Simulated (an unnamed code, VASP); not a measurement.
# MgSe: VASP beside the unnamed code

Aim: how closely do two programs agree when they are given the same cell, functional and k mesh? The cell is taken from a series of runs on this material, whose earlier steps may have relaxed, scaled, displaced or heated it; both programs get it as it stands.

Calculated with the unnamed code; plane waves, with VASP 6.6.1 beside it; single point at PBE.

**1. Set-up**

Symmetry: Fm-3m, No. 225, cubic system. Conventional cell: a = 5.451 Å, b = 5.451 Å, c = 5.451 Å, α = 90.00°, β = 90.00°, γ = 90.00°. Se has 6 Mg at 2.73 Å nearest. Nearest to Mg lie 6 Se at 2.73 Å. Farther neighbours and most contacts between anions are not listed.

**2. The unnamed code: single point, PBE**

The unnamed code runs on its default PAW (the set named soft_2) files.

A single point gives forces, pressure and levels at one fixed geometry, so differences don't come from the geometry; what else differs is listed under the comparison.

Contents of input.yaml:

```yaml
crystal:
  lattice:
    - [0.0, 2.7255, 2.7255]
    - [2.7255, 0.0, 2.7255]
    - [2.7255, 2.7255, 0.0]
  atoms:
    - { symbol: Se, position: [0.5, 0.5, 0.5] }
    - { symbol: Mg, position: [0.0, 0.0, 0.0] }
kpoints:
  mp_grid: { grid: [8, 8, 8] }
  band_path:
    path:
      - [[0.0, 0.0, 0.0], [0.5, 0.0, 0.5], [0.625, 0.25, 0.625]]
      - [[0.375, 0.375, 0.75], [0.0, 0.0, 0.0], [0.5, 0.5, 0.5], [0.5, 0.25, 0.75], [0.5, 0.0, 0.5]]
    npoints: 11
scf:
  occupations: { method: fermi_dirac, width: 0.02 }
  n_extra_bands: 12
hamiltonian:
  xc: pbe
  pseudopotentials: { kind: paw }
output:
  forces: true
  stress: true
  dos:
    projected: true
    de: 0.05
    e_range: [-30, 12]
    nscf_kmesh: { grid: [12, 12, 12] }
  fatbands: true
```

Launch:

```
> dft run input.yaml --threads 8 --pin off --max-ram 20480MiB --backend cpu --events-out ev --progress --plain --runs-dir out
```

Numbers of over 12 decimals in the logs are rounded to 6 here.

The program printed:

```text
scf.n_extra_bands = 12 over 13 filled bands (N_el = 26.0): the run solves 25 bands
Engine: dft, aarch64-unknown-linux-gnu
Pseudopotentials: kind: paw
Pseudopotential: Se, paw, valence charge 16, recommended cutoff 420 eV (normal), Se.paw
Pseudopotential: Mg, paw, valence charge 10, recommended cutoff 420 eV (normal), Mg.paw
Functional definition: PBE
  parameter kappa = 0.804
  parameter beta = 0.066725
  exchange = pbe_x(kappa = kappa, mu = beta*pi^2/3)
  correlation = pbe_c(beta = beta)
Crystal: 2 atoms, lattice volume = 40.492 Å³
Basis set: ecut = 420 eV, 749 PW (Γ), exchange–correlation on 54×54×54 points (8 copies of the dense FFT grid, shifted against one another)
Bands: 25, of which v1, the nominal top of the filled ones, is band 13 counted from 1 (12 counted from 0)
Symmetry: 48 space group operations
Space group: Fm-3m (ITA 225), of the structure as read, at distance tolerance 3.4e-5 Å
k-points: 29 of 512
Non-local potential: Se, projectors of the file, l = 0: 2, l = 1: 2, l = 2: 3, l = 3: 1
Non-local potential: Mg, projectors of the file, l = 0: 3, l = 1: 2, l = 2: 1
PAW form: soft (Blöchl's): semilocal exchange-correlation on the pseudo side does not see the compensation charge
PAW one-centre angular grid: Se, 590 points (default); XC on 64 Gauss nodes
PAW one-centre angular grid: Mg, 110 points (default); XC on 64 Gauss nodes
Initial density: superposition of atomic densities (neutral atoms: chi_scale 0, normalization atom), corrected by the library's trained network
Initial wavefunctions: pseudopotential atomic-orbital guess
Functional: x = pbe(κ = 0.804, μ = 0.219515), c = pbe(β = 0.066725)
SCF iter   1: F=—  HF=-7395.355342 eV  |F-HF|=—  |Δ(HF+E_count)|=         —  Δρ=7.38e-4  dr2=2.62e-4  ethr=1.77e-3  ⟨swp⟩=6.1  Hψ=3434  notcnv=0  defer=43
preconditioner: auto → none  [insulator: Δε(μ)=1.806 eV  Ē_g=17.346 eV  σ=0.020 eV  W_gap=1.00  n_scr=14 (ndim 8)  ℏωp=16.5 eV  f_vac=0.000  D(μ)=0.00/eV (n_scr^D=0)  ε∞_Penn≈1.9]
SCF iter   2: F=—  HF=-7395.355375 eV  |F-HF|=—  |Δ(HF+E_count)|=   3.38e-5  Δρ=4.89e-4  dr2=1.45e-4  ethr=1.01e-6  ⟨swp⟩=2.7  Hψ=1361  notcnv=0  defer=110
SCF iter   3: F=—  HF=-7395.355433 eV  |F-HF|=—  |Δ(HF+E_count)|=   5.77e-5  Δρ=4.78e-4  dr2=1.39e-4  ethr=5.57e-7  ⟨swp⟩=2.0  Hψ=1077  notcnv=0  defer=110
SCF iter   4: F=—  HF=-7395.355365 eV  |F-HF|=—  |Δ(HF+E_count)|=   6.79e-5  Δρ=1.26e-4  dr2=7.71e-6  ethr=5.34e-7  ⟨swp⟩=2.6  Hψ=848  notcnv=0  defer=110
SCF iter   5: F=—  HF=-7395.355376 eV  |F-HF|=—  |Δ(HF+E_count)|=   1.06e-5  Δρ=2.20e-5  dr2=2.92e-7  ethr=2.97e-8  ⟨swp⟩=2.1  Hψ=717  notcnv=0  defer=110
SCF iter   6: F=-7395.355376 eV  HF=-7395.355376 eV  |F-HF|=8.64e-9  |Δ(HF+E_count)|=   1.64e-8  Δρ=4.44e-6  dr2=1.35e-8  ethr=3.85e-10  ⟨swp⟩=8.0  Hψ=3179  notcnv=0
SCF 1 converged in 6 iterations: F = -7395.355376 eV  dr2 = 1.35e-8
  greatest PAW one-centre occupation: 1.000 electrons in one spin orbital (limit 2), on the Mg atom at site 1 (counted from 0), in its partial waves of l = 0
NSCF: frozen V_eff on 68 k-points
NSCF: frozen V_eff on 72 k-points
SCF converged after 6 iterations
Free energy (F): -7395.355376 eV
Harris-Foulkes:  -7395.355376 eV  (|F-HF|=8.64e-9)
Internal energy: -7395.355376 eV  (E = F + TS)
E sigma→0 (E₀):  -7395.355376 eV
Fermi energy:    8.678724 eV
--- Per-component energies (eV) ---
  E_band       = -700.562758
  E_kinetic    = 197.082463
  E_local      = -3822.643314  (includes V_loc(G=0)·N_el)
  E_nonlocal   = -501.523196
  E_hartree    = 1686.460479
  E_xc         = -134.855946
  E_vxc        = -137.822866  (∫ρ·V_xc dr)
  E_paw        = -2203.417378  (= ΣΔE_a)
  E_vpaw       = 191.418556  (= ΣTr[D̂ρ^β])
  E_aug_tail   = -0.000606  (compensation charges beyond the density's cutoff)
  E_ewald      = -2616.457878
  E_smearing   = -0.000000  (= −TS)
  E_closure    = -0.000000  (closes the sum)
  Σ components = -7395.355376   (vs F -7395.355376, Δ=0.00e0)
--- Forces (eV/Å), atoms counted from 1 ---
  atom   1  Se    -0.00000000    -0.00000000    -0.00000000
  atom   2  Mg    -0.00000000     0.00000000     0.00000000
  max |Σ_I F_I| component: 1.71e-30 eV/Å
--- Stress (GPa, compression-positive) ---
        2.030349       0.000000      -0.000000
       -0.000000       2.030349       0.000000
        0.000000       0.000000       2.030349
  P = ⅓ Tr σ = 2.0303 GPa (20.303 kbar)
--- Band table (eV; the first three rows and the last of 29) ---
  k-point 0: bands = [... 9 lower, -5.1802, 7.7656, 7.7656, 7.7656, 10.3729, 15.1900, 15.1900, 15.1900, ... 8 higher]
  k-point 1: bands = [... 9 lower, -5.0468, 6.5499, 7.6646, 7.6646, 11.3365, 14.8750, 15.4164, 15.4164, ... 8 higher]
  k-point 2: bands = [... 9 lower, -4.6894, 4.7557, 7.4459, 7.4459, 11.8989, 14.8565, 14.8565, 15.5443, ... 8 higher]
  k-point 28: bands = [... 9 lower, -3.7031, 4.4548, 4.4548, 5.2191, 12.3213, 14.7673, 15.3430, 15.3430, ... 8 higher]
```

It took 1.2 s on 8 threads of Arm Neoverse V1, shared host; peak memory 0.25 GiB.

**3. VASP: single point, PBE**

The same cell, functional, mesh and smearing now go to VASP, with its own data sets and cutoff.

Lines of VASP's logs that name or quote its potential files are left out.

Contents of INCAR:

```
SYSTEM = MgSe
PREC = Accurate
ENCUT = 400
EDIFF = 1E-06
NELM = 100
ISMEAR = -1
SIGMA = 0.02
LREAL = .FALSE.
ALGO = Normal
GGA = PE
NBANDS = 10
LORBIT = 11
LWAVE = .FALSE.
LCHARG = .FALSE.
KPAR = 4
ISIF = 2
```

Contents of POSCAR:

```
MgSe
1.0
    0.0000000000      2.7255000000      2.7255000000
    2.7255000000      0.0000000000      2.7255000000
    2.7255000000      2.7255000000      0.0000000000
Se Mg
1 1
Direct
    0.5000000000      0.5000000000      0.5000000000
    0.0000000000      0.0000000000      0.0000000000
```

Contents of KPOINTS:

```
Automatic mesh
0
Gamma
8 8 8
0 0 0
```

Potentials, in the order of the species: Se and Mg (PBE family, release 64).

Launch:

```
> mpirun -np 4 vasp_std
```

The program printed:

```text
[banner, memory and clock lines left out]
running    4 mpi-ranks, on    1 nodes
 distrk:  each k-point on    1 cores,    4 groups
 distr:  one band on    1 cores,    1 groups

 POSCAR found type information on POSCAR SeMg
 POSCAR found :  2 types and       2 ions
 LDA part: xc-table for (Slater+PW92), standard interpolation
 POSCAR, INCAR and KPOINTS ok, starting setup
 FFT: planning ... GRIDC
 FFT: planning ... GRID_SOFT
 FFT: planning ... GRID
 WAVECAR not read
 entering main loop
       N       E                     dE             d eps       ncg     rms          rms(c)
DAV:   1     0.177712402410E+02    0.17771E+02   -0.30064E+03   628   0.513E+02
DAV:   2    -0.675092188978E+01   -0.24522E+02   -0.23495E+02   728   0.887E+01
DAV:   3    -0.777722901925E+01   -0.10263E+01   -0.10254E+01   696   0.197E+01
DAV:   4    -0.778222369910E+01   -0.49947E-02   -0.49944E-02   678   0.164E+00
DAV:   5    -0.778225557098E+01   -0.31872E-04   -0.31872E-04   690   0.125E-01    0.299E+00
DAV:   6    -0.752593705667E+01    0.25632E+00   -0.46735E-01   608   0.276E+00    0.190E+00
DAV:   7    -0.748368321730E+01    0.42254E-01   -0.21201E-01   634   0.199E+00    0.947E-01
DAV:   8    -0.748330556081E+01    0.37766E-03   -0.96980E-03   636   0.564E-01    0.246E-01
DAV:   9    -0.748322300075E+01    0.82560E-04   -0.25160E-04   660   0.926E-02    0.123E-01
DAV:  10    -0.748323322471E+01   -0.10224E-04   -0.14976E-04   644   0.557E-02    0.253E-02
DAV:  11    -0.748322955656E+01    0.36682E-05   -0.21063E-05   624   0.199E-02    0.679E-03
DAV:  12    -0.748322979505E+01   -0.23850E-06   -0.78169E-07   402   0.537E-03
   1 F= -.74832298E+01 E0= -.74832298E+01  d E =-.444254E-11
```

Hardware: 4 MPI ranks of AMD EPYC 7R43 (Zen 3), shared host.

Parts of OUTCAR (step 3):

```text
ion  position               nearest neighbor table
   1  0.500  0.500  0.500-   2 2.73   2 2.73   2 2.73   2 2.73   2 2.73   2 2.73
   2  0.000  0.000  0.000-   1 2.73   1 2.73   1 2.73   1 2.73   1 2.73   1 2.73

  LATTYP: Found a face centered cubic cell.
 ALAT       =     5.4510000000

 Subroutine GETGRP returns: Found 48 space group operations
 (whereof 48 operations were pure point group operations)

The static configuration has the point symmetry O_h .

 Found     29 irreducible k-points:

   k-points           NKPTS =     29   k-points in BZ     NKDIM =     29   number of bands    NBANDS=     10

   dimension x,y,z NGX =    28 NGY =   28 NGZ =   28
   dimension x,y,z NGXF=    56 NGYF=   56 NGZF=   56

   ENCUT  =  400.0 eV  29.40 Ry    5.42 a.u.   6.29  6.29  6.29*2*pi/ulx,y,z

   NELECT =       8.0000    total number of electrons

 k-points in reciprocal lattice and weights: Automatic mesh
   0.00000000  0.00000000  0.00000000       0.002
   0.12500000  0.00000000  0.00000000       0.016
   0.25000000  0.00000000  0.00000000       0.016
   0.37500000  0.00000000  0.00000000       0.016
   0.50000000  0.00000000  0.00000000       0.008
   0.12500000  0.12500000  0.00000000       0.012
   0.25000000  0.12500000  0.00000000       0.047
   0.37500000  0.12500000  0.00000000       0.047
   0.50000000  0.12500000  0.00000000       0.047
[...]
-0.37500000  0.50000000  0.12500000       0.023
  -0.25000000  0.50000000  0.25000000       0.012

 average (electrostatic) potential at core
       1 -53.7032       2 -38.0129

 E-fermi :   3.6482

 k-point     1 :       0.0000    0.0000    0.0000
  band No.  band energies     occupation
      1      -9.7157      2.00000
      2       3.2286      2.00000
      3       3.2286      2.00000
      4       3.2286      2.00000
      5       5.8261      0.00000
      6      10.6403      0.00000
      7      10.6403      0.00000
      8      10.6403      0.00000
      9      13.1990      0.00000
    ...

 k-point     2 :       0.1250    0.0000    0.0000
  band No.  band energies     occupation
      1      -9.5828      2.00000
      2       2.0097      2.00000
      3       3.1276      2.00000
      4       3.1276      2.00000
      5       6.7913      0.00000
      6      10.3284      0.00000
      7      10.8656      0.00000
      8      10.8656      0.00000
      9      12.1950      0.00000
    ...

 k-point     3 :       0.2500    0.0000    0.0000
  band No.  band energies     occupation
      1      -9.2265      2.00000
      2       0.2127      2.00000
      3       2.9089      2.00000
      4       2.9089      2.00000
      5       7.3528      0.00000
      6      10.2996      0.00000
      7      10.2997      0.00000
      8      10.9994      0.00000
      9      12.8104      0.00000
    ...

  Total        0.4774239      0.4774239      0.4774239     -0.0000000     -0.0000000     -0.0000000
  in kB       18.8906173     18.8906173     18.8906173     -0.0000000     -0.0000000     -0.0000000
  external PRESSURE =      18.8906173 kB  Pullay stress =       0.0000000 kB

  energy-cutoff  :      400.00
  volume of cell :       40.49
      direct lattice vectors                 reciprocal lattice vectors
     0.000000000  2.725500000  2.725500000    -0.183452578  0.183452578  0.183452578
     2.725500000  0.000000000  2.725500000     0.183452578 -0.183452578  0.183452578
     2.725500000  2.725500000  0.000000000     0.183452578  0.183452578 -0.183452578

 POSITION                                       TOTAL-FORCE (eV/Angst)
 -----------------------------------------------------------------------------------
      2.72550      2.72550      2.72550         0.000000      0.000000     -0.000000
      0.00000      0.00000      0.00000        -0.000000     -0.000000      0.000000
 -----------------------------------------------------------------------------------
    total drift:                                0.000000      0.000000      0.000000

  FREE ENERGIE OF THE ION-ELECTRON SYSTEM (eV)
  ---------------------------------------------------
  free  energy   TOTEN  =        -7.4832297951 eV

  energy  without entropy=       -7.4832297950  energy(sigma->0) =       -7.48322980

 total charge
# of ion       s       p       d       tot
------------------------------------------
    1        1.434   2.507   0.012   3.954
    2        0.142   0.122   0.034   0.298
--------------------------------------------------
tot          1.576   2.629   0.046   4.251

[... 3 further parts left out ...]
```

The run ends at a pressure of 1.89 GPa.

**4. Side by side**

Known differences besides the potentials themselves: the data sets hold 26 valence electrons in the unnamed code (default PAW (the set named soft_2) files) and 8 in VASP; the cutoff is 420 eV in the unnamed code and 400 eV in VASP; VASP leaves aspherical gradient terms in its spheres out (LASPH is not set), the unnamed code keeps them. Total energies have different zeros and are not compared.

Both answers:

| quantity | unnamed code | VASP | difference |
| --- | --- | --- | --- |
| pressure (GPa) | 2.03 | 1.89 | +0.14 |
| gap on the k mesh (eV) | 1.825 | 1.802 | +0.022 |

A gap on the mesh is an upper bound, since the band edges may lie between its points.

**5. Outcome**

* difference in gap on the k mesh (single point, PBE): 0.022 eV

The difference in gap on the k mesh is 0.022 eV (single point, PBE), within the 0.08 eV picked in this series as the mark of a large difference. How closely two codes agree says nothing of how well the functional describes the real material.

[Lines on the potential files, build, host, timing and source positions are cut from VASP's logs without a mark.]

[Logs are printed without paths, hosts, clocks, repeated set-up lines and the standing remarks that a program may print on its own settings, such as how far it seeks lower states.]

[Hosts, paths, dates, database ids (printed as entryN), source tags and the programs' standing remarks are cut or masked in the printed files.]
